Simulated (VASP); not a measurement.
# ZnNi (P4/mmm) in VASP: further runs

ZnNi is run at these levels: PBEsol; tasks: single point, relaxation of cell and atoms.

All numbers are computed with VASP 6.6.1; they aren't measurements. Logs are shortened: lines on timing, memory, paths and dates and some standing lists are left out, and cuts for length are marked.

**1. The cell of the first run**

The structure is tetragonal, space group P4/mmm (No. 123). The conventional cell has a = 2.667 Å, b = 2.667 Å, c = 3.225 Å, α = 90.00°, β = 90.00°, γ = 90.00°. Zn (site symmetry 4/mmm) has 8 Ni at 2.48 Å and 6 Zn at 2.67 to 3.22 Å within 3.3 Å. Within 3.3 Å of Ni (site symmetry 4/mmm) lie 8 Zn at 2.48 Å and 6 Ni at 2.67 to 3.22 Å.

**2. Single point, PBEsol**

INCAR reads:

```
SYSTEM = ZnNi
ALGO     = Normal         ! electronic algorithm
EDIFF    = 1E-7           ! SCF threshold, eV
ENCUT    = 520            ! plane-wave cutoff, eV
GGA      = PS             ! functional
ISIF     = 2              ! what is computed and relaxed
ISMEAR   = 0              ! smearing method
LASPH    = .TRUE.         ! aspherical terms in the spheres
LCHARG   = .FALSE.        ! write CHGCAR
LREAL    = .FALSE.        ! projectors in reciprocal space
LWAVE    = .FALSE.        ! write WAVECAR
NBANDS   = 18             ! bands
NELM     = 100            ! most SCF steps
PREC     = Accurate       ! precision mode
SIGMA    = 0.1            ! smearing width, eV
```

KPOINTS reads:

```
k-points
0
G
  16 16 14
  0 0 0
```

POSCAR reads:

```
ZnNi
1.0
    2.6665038500      0.0000000000      0.0000000000
    0.0000000000      2.6665038500      0.0000000000
    0.0000000000      0.0000000000      3.2248388607
Zn Ni
1 1
Direct
    0.5000000000      0.5000000000      0.5000000000
    0.0000000000      0.0000000000      0.0000000000
```

Potentials or basis: VASP PAW PBE potentials, release 64 (Zn, Ni).

Started as:

```sh
$ cat potpaw_PBE.64/Zn/POTCAR potpaw_PBE.64/Ni/POTCAR > POTCAR
$ mpirun -np 1 vasp_std > vasp.out
```

OUTCAR:

```text
SYSTEM = ZnNi
   EDIFF = 1E-7
   ENCUT = 520
   GGA = PS
   ISIF = 2
   ISMEAR = 0
   LASPH = .TRUE.
   LREAL = .FALSE.
   NELM = 100
   PREC = Accurate

 ion  position               nearest neighbor table
   1  0.500  0.500  0.500-   2 2.48   2 2.48   2 2.48   2 2.48   2 2.48   2 2.48   2 2.48   2 2.48

   2  0.000  0.000  0.000-   1 2.48   1 2.48   1 2.48   1 2.48   1 2.48   1 2.48   1 2.48   1 2.48

  LATTYP: Found a simple tetragonal cell.
 ALAT       =     2.6665038500
 C/A-ratio  =     1.2093884135

  Lattice vectors:

 A1 = (   2.6665038500,   0.0000000000,   0.0000000000)
 A2 = (   0.0000000000,   2.6665038500,   0.0000000000)
 A3 = (   0.0000000000,   0.0000000000,   3.2248388607)

Analysis of symmetry for initial positions (statically):
=====================================================================
 Subroutine PRICEL returns:
 Original cell was already a primitive cell.

 Routine SETGRP: Setting up the symmetry group for a
 simple tetragonal supercell.

 Subroutine GETGRP returns: Found 16 space group operations
 (whereof 16 operations were pure point group operations)
 out of a pool of 16 trial point group operations.

The static configuration has the point symmetry D_4h.

Analysis of symmetry for dynamics (positions and initial velocities):
=====================================================================
 Subroutine PRICEL returns:
 Original cell was already a primitive cell.

 Routine SETGRP: Setting up the symmetry group for a
 simple tetragonal supercell.

 Subroutine GETGRP returns: Found 16 space group operations
 (whereof 16 operations were pure point group operations)
 out of a pool of 16 trial point group operations.

The dynamic configuration has the point symmetry D_4h.

 Subroutine INISYM returns: Found 16 space group operations
 (whereof 16 operations are pure point group operations),
 and found     1 'primitive' translations

----------------------------------------------------------------------------------------

                                     Primitive cell

  volume of cell :      22.9294

  direct lattice vectors                    reciprocal lattice vectors
     2.666503850  0.000000000  0.000000000     0.375022897  0.000000000  0.000000000
     0.000000000  2.666503850  0.000000000     0.000000000  0.375022897  0.000000000
     0.000000000  0.000000000  3.224838861     0.000000000  0.000000000  0.310093013

  length of vectors
     2.666503850  2.666503850  3.224838861     0.375022897  0.375022897  0.310093013

  position of ions in fractional coordinates (direct lattice)
     0.500000000  0.500000000  0.500000000
     0.000000000  0.000000000  0.000000000

  ion indices of the primitive-cell ions
   primitive index   ion index
                 1           1
                 2           2

----------------------------------------------------------------------------------------

 KPOINTS: k-points

Automatic generation of k-mesh.
 Grid dimensions read from file:
 generate k-points for:   16   16   14

 Generating k-lattice:

  Cartesian coordinates                     Fractional coordinates (reciprocal lattice)
     0.023438931  0.000000000  0.000000000     0.062500000  0.000000000  0.000000000
     0.000000000  0.023438931  0.000000000     0.000000000  0.062500000  0.000000000
     0.000000000  0.000000000  0.022149501     0.000000000  0.000000000  0.071428571

  Length of vectors
     0.023438931  0.023438931  0.022149501

  Shift w.r.t. Gamma in fractional coordinates (k-lattice)
     0.000000000  0.000000000  0.000000000

 Subroutine IBZKPT returns following result:
 ===========================================

 Found    360 irreducible k-points:

 Following reciprocal coordinates:
            Coordinates               Weight
  0.000000  0.000000  0.000000      1.000000
  0.062500  0.000000  0.000000      4.000000
  0.125000  0.000000  0.000000      4.000000
  0.187500  0.000000  0.000000      4.000000
  0.250000  0.000000  0.000000      4.000000
  0.312500  0.000000  0.000000      4.000000
[... 16 lines left out ...]
  0.437500  0.125000  0.000000      8.000000
  0.500000  0.125000  0.000000      4.000000
 [... further k-points ...]
   k-points           NKPTS =    360   k-points in BZ     NKDIM =    360   number of bands    NBANDS=     18
   number of dos      NEDOS =    301   number of ions     NIONS =      2
   total plane-waves  NPLWV =   9600
   dimension x,y,z NGX =    20 NGY =   20 NGZ =   24
   dimension x,y,z NGXF=    40 NGYF=   40 NGZF=   48
   ions per type =               1   1
   NGX,Y,Z   is equivalent  to a cutoff of  12.47, 12.47, 12.37 a.u.
   NGXF,Y,Z  is equivalent  to a cutoff of  24.94, 24.94, 24.74 a.u.
 SYSTEM =  ZnNi
   PREC   = accura    normal or accurate (medium, high low for compatibility)
   ISTART =      0    job   : 0-new  1-cont  2-samecut
   ICHARG =      2    charge: 1-file 2-atom 10-const
   ISPIN  =      1    spin polarized calculation?
   LNONCOLLINEAR =      F non collinear calculations
   LSORBIT =      F    spin-orbit coupling
   LASPH  =      T    aspherical Exc in radial PAW
   ENCUT  =  520.0 eV  38.22 Ry    6.18 a.u.   4.96  4.96  6.00*2*pi/ulx,y,z
   NELM   =    100;   NELMIN=  2; NELMDL= -5     # of ELM steps
   EDIFF  = 0.1E-06   stopping-criterion for ELM
   LREAL  =      F    real-space projection
   EDIFFG = 0.1E-05   stopping-criterion for IOM
   NSW    =      0    number of steps for IOM
   IBRION =     -1    ionic relax: 0-MD 1-quasi-New 2-CG
   NFREE  =      0    steps in history (QN), initial steepest desc. (CG)
   ISIF   =      2    stress and relaxation
   ISYM   =      2    0-nonsym 1-usesym 2-fastsym
   POTIM  = 0.5000    time-step for ionic-motion
   TEBEG  =    0.0;   TEEND  =   0.0 temperature during run
   PSTRESS=    0.0 pullay stress
   NELECT =      22.0000    total number of electrons
   NUPDOWN=      -1.0000    fix difference up-down
   EMIN   =  10.00;   EMAX   =-10.00  energy-range for DOS
   EFERMI =   0.00;   METHOD = LEGACY
   ISMEAR =     0;   SIGMA  =   0.10  broadening in eV -4-tet -1-fermi 0-gaus
   EFERMI_NEDOS =   21; number of points for ismear=-14 and -15
   IALGO  =     38    algorithm
   IMIX   =      4    mixing-type and parameters
     AMIX     =   0.40;   BMIX     =  1.00
     AMIX_MAG =   1.60;   BMIX_MAG =  1.00
  volume/ion in A,a.u.               =      11.46        77.37
  Fermi-wavevector in a.u.,A,eV,Ry     =   1.614674  3.051292 35.472739  2.607173
  Thomas-Fermi vector in A             =   2.709545
   LORBIT       =      0    0 simple, 1 ext, 2 COOP (PROOUT), +10 PAW based schemes
   GGA     = PS    functional components
   LHFCALC =     F    Hartree Fock is set to
   AEXX    =    0.0000 exact exchange contribution
   IVDW    =     0    specifies the selected vdW correction
   LEPSILON=     F    determine dielectric tensor
   LRPA    =     F    only Hartree local field effects (RPA)
 non-spin polarized calculation
 Gauss-broadening in eV      SIGMA  =   0.10
  energy-cutoff  :      520.00
  volume of cell :       22.93
 maximum number of plane-waves:       628
 NGX is ok and might be reduce to    20
   NGX =  9   NGY =  9   NGZ = 11

 number of electron      22.0000012 magnetization

 Free energy of the ion-electron system (eV)
  ---------------------------------------------------
  ext. energy  EPLUGINS =         0.00000000
  ---------------------------------------------------
  free energy    TOTEN  =        -8.27390650 eV

  energy without entropy =       -8.27102472  energy(sigma->0) =       -8.27246561

 E-fermi :   6.4157     XC(G=0): -13.1826

 val. band max:        6.4116145763   @ k =   0.4375   0.4375   0.1429
 cond. band min:       6.4327364853   @ k =   0.3125   0.3125   0.4286
 fundamental gap:      0.0211219091
 Fermi energy:         6.4157016873

 k-point     1 :       0.0000    0.0000    0.0000
  band No.  band energies     occupation
      1      -4.0492      2.00000
      2      -1.4109      2.00000
      3      -1.3157      2.00000
      4      -0.4591      2.00000
      5      -0.4591      2.00000
      6      -0.2533      2.00000
[... 10 lines left out ...]
     17      23.9698      0.00000
     18      29.4583      0.00000

 k-point     2 :       0.0625    0.0000    0.0000
  band No.  band energies     occupation
      1      -3.9615      2.00000
      2      -1.3920      2.00000
      3      -1.2965      2.00000
      4      -0.4764      2.00000
      5      -0.4541      2.00000
      6      -0.2660      2.00000
[... 10 lines left out ...]
     17      24.5510      0.00000
     18      29.0899      0.00000

 k-point     3 :       0.1250    0.0000    0.0000
  band No.  band energies     occupation
      1      -3.7012      2.00000
      2      -1.3413      2.00000
      3      -1.2363      2.00000
      4      -0.5254      2.00000
      5      -0.4400      2.00000
      6      -0.3020      2.00000
[... 10 lines left out ...]
     17      26.3534      0.00000
     18      27.7413      0.00000

 k-point     4 :       0.1875    0.0000    0.0000
  band No.  band energies     occupation
      1      -3.2784      2.00000
      2      -1.2715      2.00000
      3      -1.1317      2.00000
      4      -0.5977      2.00000
      5      -0.4187      2.00000
      6      -0.3554      2.00000
[... 375 lines left out ...]
      4      -0.7895      2.00000
      5      -0.4553      2.00000
      6       0.0750      2.00000
[... 10 lines left out ...]
     17      21.8125      0.00000
     18      22.8815      0.00000

 k-point    23 :       0.4375    0.1250    0.0000
  band No.  band energies     occupation
      1      -1.1603      2.00000
      2      -0.9088      2.00000
      3      -0.8950      2.00000
      4      -0.8201      2.00000
      5      -0.4481      2.00000
      6       0.8561      2.00000
[... 10 lines left out ...]
     17      20.6766      0.00000
     18      21.3611      0.00000

 k-point    24 :       0.5000    0.1250    0.0000
  band No.  band energies     occupation
      1      -1.0928      2.00000
      2      -0.9115      2.00000
      3      -0.8850      2.00000
      4      -0.8452      2.00000
      5      -0.4456      2.00000
      6       1.4928      2.00000
[... 10 lines left out ...]
     17      20.1157      0.00000
     18      20.2459      0.00000

 [... further k-points ...]

------------------------ aborting loop because EDIFF is reached ----------------------------------------

  FORCE on cell =-STRESS in cart. coord.  units (eV):
  Direction    XX          YY          ZZ          XY          YZ          ZX
  --------------------------------------------------------------------------------------
  -------------------------------------------------------------------------------------
  Total        0.1088152      0.1088152      0.0912803      0.0000000      0.0000000      0.0000000
  in kB        7.6033963      7.6033963      6.3781580      0.0000000      0.0000000      0.0000000
  external PRESSURE =       7.1949835 kB  Pullay stress =       0.0000000 kB

 VOLUME and BASIS-vectors are now :
 -----------------------------------------------------------------------------
  energy-cutoff  :      520.00
  volume of cell :       22.93
      direct lattice vectors                 reciprocal lattice vectors
     2.666503850  0.000000000  0.000000000     0.375022897  0.000000000  0.000000000
     0.000000000  2.666503850  0.000000000     0.000000000  0.375022897  0.000000000
     0.000000000  0.000000000  3.224838861     0.000000000  0.000000000  0.310093013

 POSITION                                       TOTAL-FORCE (eV/Angst)
 -----------------------------------------------------------------------------------
      1.33325      1.33325      1.61242         0.000000      0.000000      0.000000
      0.00000      0.00000      0.00000         0.000000      0.000000      0.000000
 -----------------------------------------------------------------------------------
    total drift:                               -0.000000      0.000000      0.000000

  FREE ENERGIE OF THE ION-ELECTRON SYSTEM (eV)
  ---------------------------------------------------
  free  energy   TOTEN  =        -8.2739064970 eV

  energy  without entropy=       -8.2710247223  energy(sigma->0) =       -8.27246561
```

Wall time 80 s (1 thread of AMD EPYC 9R14 (Zen 4), shared host); peak memory 0.23 GiB.

Results:

```
Free energy            : -8.2739 eV
Pressure               : 0.7 GPa
Band gap on the k mesh : zero (bands 11 and 12 overlap by 6.36 eV)
```

Levels at points of the mesh, in eV from the Fermi level:
| k point | band 8 | band 9 | band 10 | band 11 | band 12 | band 13 | band 14 | band 15 |
| --- | --- | --- | --- | --- | --- | --- | --- | --- |
| (0.00, 0.00, 0.00) | -2.25 | -0.93 | -0.93 | -0.66 | 3.25 | 9.53 | 10.02 | 10.02 |
| (0.50, 0.00, 0.00) | -2.39 | -2.35 | -1.44 | -1.01 | 0.44 | 10.75 | 10.95 | 11.94 |
| (0.50, 0.50, 0.00) | -1.39 | -1.39 | -0.44 | -0.44 | -0.25 | 4.98 | 5.53 | 12.79 |
| (0.00, 0.00, 0.50) | -2.61 | -1.40 | -1.40 | -1.03 | -0.70 | 14.54 | 14.54 | 15.85 |
| (0.50, 0.00, 0.50) | -2.09 | -1.52 | -1.12 | -0.97 | -0.75 | 3.20 | 3.71 | 17.77 |
| (0.50, 0.50, 0.50) | -3.23 | -0.82 | -0.25 | 5.50 | 5.57 | 5.57 | 5.61 | 5.61 |

Caveat: the PAW data sets were made with another functional, which shifts forces and pressure a little.

**3. Relaxation of cell and atoms, PBEsol**

This run uses another cell than the first one, of 12.07 Å³/atom.

INCAR reads:

```
PREC = Accurate
ENCUT = 600
EDIFF = 1E-7
ISMEAR = 0
SIGMA = 0.1
LREAL = False
LASPH = True
NELM = 100
ALGO = Normal
ISIF = 3
LWAVE = False
LCHARG = False
GGA = PS
IBRION = 2
NSW = 70
EDIFFG = -0.005
```

KPOINTS reads:

```
Automatic mesh
0
Gamma
  16 16 14
```

POSCAR reads:

```
ZnNi
1.0
    2.7134434816      0.0000000000      0.0000000000
    0.0000000000      2.7134434816      0.0000000000
    0.0000000000      0.0000000000      3.2795750547
Zn Ni
1 1
Direct
    0.5000000000      0.5000000000      0.5000000000
    0.0000000000      0.0000000000      0.0000000000
```

Potentials or basis: VASP PAW PBE potentials, release 64 (Zn, Ni).

Started as:

```sh
$ cat potpaw_PBE.64/Zn/POTCAR potpaw_PBE.64/Ni/POTCAR > POTCAR
$ mpirun -np 1 vasp_std > vasp.out
```

It took 4.6 min on 1 thread of AMD EPYC 9R14 (Zen 4), shared host; peak memory 0.27 GiB.

Results (log left out):

```
Free energy                           : -8.2745 eV
Relaxed volume                        : 11.51 Å³/atom
Relaxed cell                          : a = 2.670 Å, b = 2.670 Å, c = 3.228 Å, α = 90.00°, β = 90.00°, γ = 90.00°
Space group after relaxing (to 0.1 Å) : P4/mmm (No. 123)
Energy gained by relaxing             : 13.6 meV/atom
Ionic steps                           : 3
Pressure after relaxing               : 0.0 GPa
Band gap on the k mesh                : zero (bands 11 and 12 overlap by 6.32 eV)
```

Stress tensor (GPa, compression positive):
```
 0.01  0.00  0.00
 0.00  0.01  0.00
 0.00  0.00 -0.06
```

Step by step:
```
step  energy change (eV)  largest force (eV/Å)  pressure (GPa)  volume (Å³)
   1              0.0000                0.0000           -7.31        24.15
   2             -0.0135                0.0000            6.09        22.27
   3             -0.0271                0.0000           -0.01        23.02
```

Final structure:
```cif
data_structure
_symmetry_space_group_name_H-M 'P 1'
_symmetry_Int_Tables_number 1
_cell_length_a 2.6704
_cell_length_b 2.6704
_cell_length_c 3.2276
_cell_angle_alpha 90.000
_cell_angle_beta 90.000
_cell_angle_gamma 90.000
_cell_volume 23.02
loop_
_atom_site_label
_atom_site_type_symbol
_atom_site_fract_x
_atom_site_fract_y
_atom_site_fract_z
_atom_site_occupancy
Zn1 Zn 0.50000 0.50000 0.50000 1
Ni1 Ni 0.00000 0.00000 0.00000 1
```

Levels at points of the mesh, in eV from the Fermi level:
| k point | band 9 | band 10 | band 11 | band 12 | band 13 | band 14 |
| --- | --- | --- | --- | --- | --- | --- |
| (0.00, 0.00, 0.00) | -0.93 | -0.93 | -0.66 | 3.26 | 9.51 | 9.99 |
| (0.50, 0.00, 0.00) | -2.33 | -1.43 | -1.00 | 0.44 | 10.73 | 10.93 |
| (0.50, 0.50, 0.00) | -1.38 | -0.44 | -0.44 | -0.25 | 4.95 | 5.50 |
| (0.00, 0.00, 0.50) | -1.40 | -1.40 | -1.02 | -0.70 | 14.49 | 14.49 |
| (0.50, 0.00, 0.50) | -1.51 | -1.12 | -0.96 | -0.74 | 3.18 | 3.69 |
| (0.50, 0.50, 0.50) | -0.82 | -0.25 | 5.46 | 5.55 | 5.55 | 5.60 |

Caveat: the PAW data sets were made with another functional, which shifts forces and pressure a little.

The gap in the log of VASP goes by the Fermi energy; the results here count the filled bands.